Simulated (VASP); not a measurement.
# Si16CO in VASP: a series of runs, part 2 of 2

VASP 6.6.1. Earlier steps stand in the parts before.

### Step 3. Single point, PBE+D3(BJ)

The input, INCAR:

```
SYSTEM = Si16CO
ALGO     = Normal         ! electronic algorithm
DIPOL    = 0.5 0.5 0.294
EDIFF    = 1E-6           ! SCF threshold, eV
ENCUT    = 520            ! plane-wave cutoff, eV
GGA      = PE             ! functional
GGA_COMPAT= .FALSE.      
IDIPOL   = 3            
ISIF     = 2              ! what is computed and relaxed
ISMEAR   = 0              ! smearing method
IVDW     = 12             ! dispersion correction
LASPH    = .TRUE.         ! aspherical terms in the spheres
LCHARG   = .FALSE.        ! write CHGCAR
LDIPOL   = .TRUE.       
LREAL    = .FALSE.        ! projectors in reciprocal space
LWAVE    = .FALSE.        ! write WAVECAR
NBANDS   = 52             ! bands
NELM     = 120            ! most SCF steps
NELMDL   = -8           
PREC     = Accurate       ! precision mode
SIGMA    = 0.05           ! smearing width, eV
```

The input, KPOINTS:

```
k-points
0
G
  4 4 1
  0 0 0
```

The input, POSCAR:

```
Si16CO
1.0
    7.6310340394      0.0000000000      0.0000000000
    0.0000000000      6.3129357895      0.0000000000
    0.0000000000      0.0000000000     23.3818711397
Si O C
16 1 1
Direct
    0.0000000000      0.9369021388      0.1710727074
    0.5000000000      0.9369021388      0.1710727074
    0.0000000000      0.5630978612      0.1710727074
    0.5000000000      0.5630978612      0.1710727074
    0.2500000000      0.4369021388      0.2181794972
    0.7500000000      0.4369021388      0.2181794972
    0.2500000000      0.0630978612      0.2181794972
    0.7500000000      0.0630978612      0.2181794972
    0.2500000000      0.9332664454      0.3129675409
    0.7500000000      0.9332664454      0.3129675409
    0.2500000000      0.5667335546      0.3129675409
    0.7500000000      0.5667335546      0.3129675409
    0.0000000000      0.4266292815      0.3520621207
    0.5000000000      0.4266292815      0.3520621207
    0.0000000000      0.0733707185      0.3520621207
    0.5000000000      0.0733707185      0.3520621207
    0.0000000000      0.6766292815      0.5103043751
    0.0000000000      0.6766292815      0.5594877784
```

Potentials or basis: VASP PAW PBE potentials, release 64 (Si, O, C).

On the command line:

```
$ cat potpaw_PBE.64/Si/POTCAR potpaw_PBE.64/O/POTCAR potpaw_PBE.64/C/POTCAR > POTCAR
$ mpirun -np 1 vasp_std > vasp.out
```

OUTCAR:

```text
SYSTEM = Si16CO
   EDIFF = 1E-6
   ENCUT = 520
   GGA = PE
   ISIF = 2
   ISMEAR = 0
   IVDW = 12
   LASPH = .TRUE.
   LREAL = .FALSE.
   NELM = 120
   NELMDL = -8
   PREC = Accurate
 IVDW          = 12

 ion  position               nearest neighbor table
   1  0.000  0.937  0.171-   7 2.34   8 2.34   3 2.36
   2  0.500  0.937  0.171-   7 2.34   8 2.34   4 2.36
   3  0.000  0.563  0.171-   5 2.34   6 2.34   1 2.36
   4  0.500  0.563  0.171-   5 2.34   6 2.34   2 2.36
   5  0.250  0.437  0.218-   3 2.34   4 2.34   7 2.36  11 2.36
   6  0.750  0.437  0.218-   3 2.34   4 2.34   8 2.36  12 2.36
   7  0.250  0.063  0.218-   1 2.34   2 2.34   5 2.36   9 2.36
   8  0.750  0.063  0.218-   1 2.34   2 2.34   6 2.36  10 2.36
   9  0.250  0.933  0.313-  15 2.29  16 2.29  11 2.31   7 2.36
  10  0.750  0.933  0.313-  15 2.29  16 2.29  12 2.31   8 2.36
  11  0.250  0.567  0.313-  13 2.29  14 2.29   9 2.31   5 2.36
  12  0.750  0.567  0.313-  13 2.29  14 2.29  10 2.31   6 2.36
  13  0.000  0.427  0.352-  15 2.23  12 2.29  11 2.29
  14  0.500  0.427  0.352-  16 2.23  12 2.29  11 2.29
  15  0.000  0.073  0.352-  13 2.23  10 2.29   9 2.29
  16  0.500  0.073  0.352-  14 2.23  10 2.29   9 2.29
  17  0.000  0.677  0.510-  18 1.15
  18  0.000  0.677  0.559-  17 1.15

  LATTYP: Found a simple orthorhombic cell.
 ALAT       =     6.3129357895
 B/A-ratio  =     1.2087932293
 C/A-ratio  =     3.7038030988

  Lattice vectors:

 A1 = (   0.0000000000,  -6.3129357895,   0.0000000000)
 A2 = (   7.6310340394,   0.0000000000,   0.0000000000)
 A3 = (   0.0000000000,   0.0000000000,  23.3818711397)

Analysis of symmetry for initial positions (statically):
=====================================================================
 Subroutine PRICEL returns:
 Original cell was already a primitive cell.

 Routine SETGRP: Setting up the symmetry group for a
[... 164 lines left out ...]
   IVDW    =    12    specifies the selected vdW correction
   LEPSILON=     F    determine dielectric tensor
   LRPA    =     F    only Hartree local field effects (RPA)
 non-spin polarized calculation
 Gauss-broadening in eV      SIGMA  =   0.05
  energy-cutoff  :      520.00
  volume of cell :     1126.40
 maximum number of plane-waves:     30368
 NGX is ok and might be reduce to    60
   NGX = 29   NGY = 23   NGZ = 87

 dipolmoment           0.000000      0.000000      0.000043 electrons x Angstroem

 number of electron      74.0000003 magnetization

 dipolmoment           0.000000      0.000000     -0.010512 electrons x Angstroem

 Free energy of the ion-electron system (eV)
  ---------------------------------------------------
  ext. energy  EPLUGINS =         0.00000000
  ---------------------------------------------------
  free energy    TOTEN  =       -93.55912398 eV

  energy without entropy =      -93.55440622  energy(sigma->0) =      -93.55676510

 E-fermi :  -1.5436     XC(G=0):  -3.6843

 val. band max:       -1.5925083323   @ k =   0.0000   0.2500   0.0000
 cond. band min:      -1.4982529643   @ k =   0.2500   0.5000   0.0000
 fundamental gap:      0.0942553680
 Fermi energy:        -1.5435576547

 k-point     1 :       0.0000    0.0000    0.0000
  band No.  band energies     occupation
      1     -26.1707      2.00000
      2     -13.2000      2.00000
      3     -11.8848      2.00000
      4     -11.5081      2.00000
      5     -11.0861      2.00000
      6     -10.8335      2.00000
[... 457 lines left out ...]
     48       1.8174      0.00000
     49       1.8181      0.00000
 [bands above 49 left out]

------------------------ aborting loop because EDIFF is reached ----------------------------------------

 vacuum level on the upper side and lower side of the slab       (xc-potential included)        -0.125        -0.088

 Edisp (eV)   -4.23997

 E8    (eV) :    -1.8297

  FORCE on cell =-STRESS in cart. coord.  units (eV):
  Direction    XX          YY          ZZ          XY          YZ          ZX
  --------------------------------------------------------------------------------------
  -------------------------------------------------------------------------------------
  Total       3.67866    -2.09314    -4.32560     0.00000     0.01223     0.00000
  in kB       5.23246    -2.97725    -6.15266     0.00000     0.01739     0.00000
  external pressure =       -1.30 kB  Pullay stress =        0.00 kB

 VOLUME and BASIS-vectors are now :
 -----------------------------------------------------------------------------
  energy-cutoff  :      520.00
  volume of cell :     1126.40
      direct lattice vectors                 reciprocal lattice vectors
     7.631034039  0.000000000  0.000000000     0.131043840  0.000000000  0.000000000
     0.000000000  6.312935790  0.000000000     0.000000000  0.158404906  0.000000000
     0.000000000  0.000000000 23.381871140     0.000000000  0.000000000  0.042768177

 POSITION                                       TOTAL-FORCE (eV/Angst)
 -----------------------------------------------------------------------------------
      0.00000      5.91460      4.00000         0.000000     -0.776983      0.626150
      3.81552      5.91460      4.00000         0.000000     -0.779746      0.629616
      0.00000      3.55480      4.00000         0.000000      0.777408      0.625946
      3.81552      3.55480      4.00000         0.000000      0.778986      0.625574
      1.90776      2.75814      5.10144        -0.001896      0.013777     -0.587830
      5.72328      2.75814      5.10144         0.001896      0.013777     -0.587830
[... 10 lines left out ...]
      0.00000      4.27152     11.93187         0.000000      0.005153      0.706613
      0.00000      4.27152     13.08187         0.000000     -0.001862     -0.741610
 -----------------------------------------------------------------------------------
    total drift:                                0.000000     -0.000225      0.000666

  FREE ENERGIE OF THE ION-ELECTRON SYSTEM (eV)
  ---------------------------------------------------
  free  energy   TOTEN  =       -97.7990913974 eV

  energy  without entropy=      -97.7943736386  energy(sigma->0) =      -97.79673252

 vacuum level on the upper side and lower side of the slab         3.055         3.100
```

stdout:

```text
POSCAR found type information on POSCAR SiO C
 POSCAR found :  3 types and      18 ions
 scaLAPACK will be used
 -----------------------------------------------------------------------------
|                                                                             |
|                                                                             |
|     You have a (more or less) 'large supercell' and for larger cells it     |
|     might be more efficient to use real-space projection operators.         |
|     Therefore, try LREAL= Auto in the INCAR file.                           |
|     Mind: For very accurate calculation, you might also keep the            |
|     reciprocal projection scheme (i.e. LREAL=.FALSE.).                      |
|                                                                             |
 -----------------------------------------------------------------------------

 LDA part: xc-table for (Slater+PW92), standard interpolation
 POSCAR, INCAR and KPOINTS ok, starting setup
 FFT: planning ... GRIDC
 FFT: planning ... GRID_SOFT
 FFT: planning ... GRID
 WAVECAR not read
 entering main loop
```

Wall time 33 min (1 thread of Oxide Virtual Turin-like, shared host); peak memory 1.2 GiB.

What came out:

- Free energy: -97.7991 eV
- Largest force: 1.002 eV/Å
- Band gap on the k mesh: zero (bands 37 and 38 overlap by 0.35 eV)
- Dispersion energy per atom: -0.236 eV

Forces on the atoms (eV/Å):
```
Si   0.000 -0.777  0.626
Si   0.000 -0.780  0.630
Si   0.000  0.777  0.626
Si   0.000  0.779  0.626
Si  -0.002  0.014 -0.588
Si   0.002  0.014 -0.588
Si   0.000 -0.015 -0.589
Si   0.000 -0.015 -0.589
Si  -0.002 -0.001 -0.002
Si   0.002 -0.001 -0.002
Si  -0.001  0.004  0.001
Si   0.001  0.004  0.001
Si   0.000 -0.076 -0.038
Si   0.000 -0.067 -0.026
Si   0.000  0.069 -0.022
Si   0.000  0.067 -0.029
O    0.000  0.005  0.707
C    0.000 -0.002 -0.742
```

Levels at points of the mesh, in eV from the Fermi level:
```tsv
k point	band 34	band 35	band 36	band 37	band 38	band 39	band 40	band 41
(0.00, 0.00, 0.00)	-0.90	-0.60	-0.10	-0.07	0.06	0.28	1.20	1.46
(0.50, 0.00, 0.00)	-1.18	-1.17	-0.11	-0.11	0.73	0.73	1.36	1.36
(0.00, 0.50, 0.00)	-1.03	-0.98	-0.97	-0.52	0.23	0.45	0.74	0.98
(0.50, 0.50, 0.00)	-0.66	-0.66	-0.46	-0.46	0.28	0.28	0.52	0.54
```

### Step 4. Single point, PBE+D3(BJ)

The input, INCAR:

```
SYSTEM = Si16CO
ALGO = Normal ; DIPOL = 0.5 0.5 0.294
EDIFF = 1E-6 ; ENCUT = 520
GGA = PE ; GGA_COMPAT = .False.
IDIPOL = 3 ; ISIF = 2
ISMEAR = 0 ; IVDW = 12
LASPH = .True. ; LCHARG = .False.
LDIPOL = .True. ; LREAL = .False.
LWAVE = .False. ; NBANDS = 52
NELM = 120 ; NELMDL = -8
PREC = Accurate ; SIGMA = 0.05
```

The input, KPOINTS:

```
k-points
0
Gamma
  4 4 1
  0 0 0
```

POSCAR, as its differences from that of step 3:

```diff
@@ -24,3 +24,3 @@
     0.5000000000      0.0733707185      0.3520621207
-    0.0000000000      0.6766292815      0.5103043751
-    0.0000000000      0.6766292815      0.5594877784
+    0.0000000000      1.1766292815      0.5103043751
+    0.0000000000      1.1766292815      0.5594877784
```

On the command line:

```
$ cat potpaw_PBE.64/Si/POTCAR potpaw_PBE.64/O/POTCAR potpaw_PBE.64/C/POTCAR > POTCAR
$ mpirun -np 1 vasp_std > vasp.out
```

Run time: 32 min. Hardware: 1 thread of Oxide Virtual Turin-like, shared host; peak memory 1.2 GiB.

The run converged. Its results:

```
Free energy                : -97.7852 eV
Largest force              : 0.997 eV/Å
Band gap on the k mesh     : zero (bands 37 and 38 overlap by 0.36 eV)
Dispersion energy per atom : -0.236 eV
```

Forces on the atoms (eV/Å):
```
Si   0.000 -0.775  0.627
Si   0.000 -0.773  0.622
Si   0.000  0.775  0.627
Si   0.000  0.775  0.628
Si   0.002  0.014 -0.591
Si  -0.002  0.014 -0.591
Si  -0.001 -0.012 -0.590
Si   0.001 -0.012 -0.590
Si  -0.003 -0.004 -0.001
Si   0.003 -0.004 -0.001
Si  -0.005  0.000 -0.005
Si   0.005  0.000 -0.005
Si   0.000 -0.054 -0.034
Si   0.000 -0.067 -0.028
Si   0.000  0.063 -0.062
Si   0.000  0.067 -0.024
O    0.000 -0.005  0.749
C    0.000  0.002 -0.733
```

Levels at points of the mesh, in eV from the Fermi level:
```tsv
k point	band 35	band 36	band 37	band 38	band 39	band 40
(0.00, 0.00, 0.00)	-0.60	-0.10	-0.07	0.06	0.28	1.20
(0.50, 0.00, 0.00)	-1.17	-0.11	-0.11	0.73	0.73	1.36
(0.00, 0.50, 0.00)	-0.99	-0.97	-0.53	0.24	0.44	0.74
(0.50, 0.50, 0.00)	-0.64	-0.46	-0.46	0.28	0.28	0.52
```

### Step 5. Overview

```tsv
cell	gap on the mesh (eV)	largest force (eV/Å)
as given, atomic positions A	none	1.00
as given, atomic positions B	none	1.00
as given, atomic positions C	none	1.00
```

Alike in all rows: task single point; level PBE+D3(BJ); potentials or basis VASP PAW PBE potentials, release 64 (Si, O, C); no spin polarisation; k mesh 4 × 4 × 1; cutoff (eV) 520; smearing gaussian 0.05 eV.

Total energies depend on the potentials used, so only differences within one code and one set of settings carry meaning.

The gap in the log of VASP goes by the Fermi energy; the results here count the filled bands.